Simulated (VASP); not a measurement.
A run of VASP 6.6.1 is set up as follows.

File INCAR:

```
SYSTEM = TaW7O24
  ALGO = Fast
  EDIFF = 1E-7
  ENCUT = 520
  GGA = PE
  ISIF = 2
  ISMEAR = -1
  LASPH = .True.
  LCHARG = .True.
  LELF = .True.
  LREAL = Auto
  LVHAR = .True.
  LWAVE = .False.
  NBANDS = 148
  NELECT = 254.0
  NELM = 100
  PREC = Accurate
  SIGMA = 0.01
```

Contents of KPOINTS:

```
k-points
0
Gamma
  3 3 3
  0 0 0
```

File POSCAR:

```
TaW7O24
1.0
    7.5700000000      0.0000000000      0.0000000000
    0.0000000000      7.3410000000      0.0000000000
    0.0000000000      0.0000000000      7.7540000000
Ta W O
1 7 24
Direct
    0.0360388693      0.2500000000      0.4674766399
    0.4692812979      0.7500000000      0.9647370965
    0.5312084074      0.2500000000      0.0360436407
    0.9561308216      0.7500000000      0.5323762113
    0.0351028478      0.2500000000      0.9689906094
    0.4591571385      0.7500000000      0.4697153306
    0.5322927594      0.2500000000      0.5342554588
    0.9677415814      0.7500000000      0.0351495416
   -0.0237402783      0.2500000000      0.7467880692
    0.4287721250      0.7500000000      0.2429952354
    0.5696495681      0.2500000000      0.7598596630
    1.0256695071      0.7500000000      0.2551879249
    0.0007292285     -0.0020621416     -0.0040127304
    0.5033325035     -0.0025844623      0.5017153311
    0.5033325035      0.5025844623      0.5017153311
    0.0007292285      0.5020621416     -0.0040127304
    0.0028614141     -0.0069393997      0.4992721616
    0.5003638834     -0.0006984068      0.0013731264
    0.5003638834      0.5006984068      0.0013731264
    0.0028614141      0.5069393997      0.4992721616
    0.0662250331      0.2500000000      0.2316038269
    0.5270669020      0.7500000000      0.7443385674
    0.4744812620      0.2500000000      0.2563323573
    0.9258128022      0.7500000000      0.7590661073
    0.2704757552      0.2500000000      0.9476250265
    0.2366506464      0.7500000000      0.5455526038
    0.7588514340      0.2500000000      0.4577949685
    0.7320877539      0.7500000000      0.0520651836
    0.2732556422      0.2500000000      0.5422778666
    0.2342227160      0.7500000000     -0.0503050925
    0.7659407053      0.2500000000      1.0480072261
    0.7330506437      0.7500000000      0.4553701595
```

Potentials or basis: VASP PAW PBE potentials, release 64 (Ta_pv, W_sv, O).

The run is started by

```console
$ cat potpaw_PBE.64/Ta_pv/POTCAR potpaw_PBE.64/W_sv/POTCAR potpaw_PBE.64/O/POTCAR > POTCAR
$ mpirun -np 1 vasp_std > vasp.out
```

(1) Estimate the band gap on the k mesh.

(2) What does it give for the largest force?

Answers

(1) 1.20 eV, direct.

(2) 0.432 eV/Å.

Caveat: the cell carries a net charge on a neutralising background, which shifts energy and pressure; the cell is charged against a uniform background, so pressure and absolute levels hang on convention; spin-orbit coupling is left out, which moves the levels of the heavy elements.

The PBE single point behind this (32 atoms in its input) took 12 min on one MPI rank of Intel Xeon 6975P-C (Granite Rapids). The host was shared with other jobs.
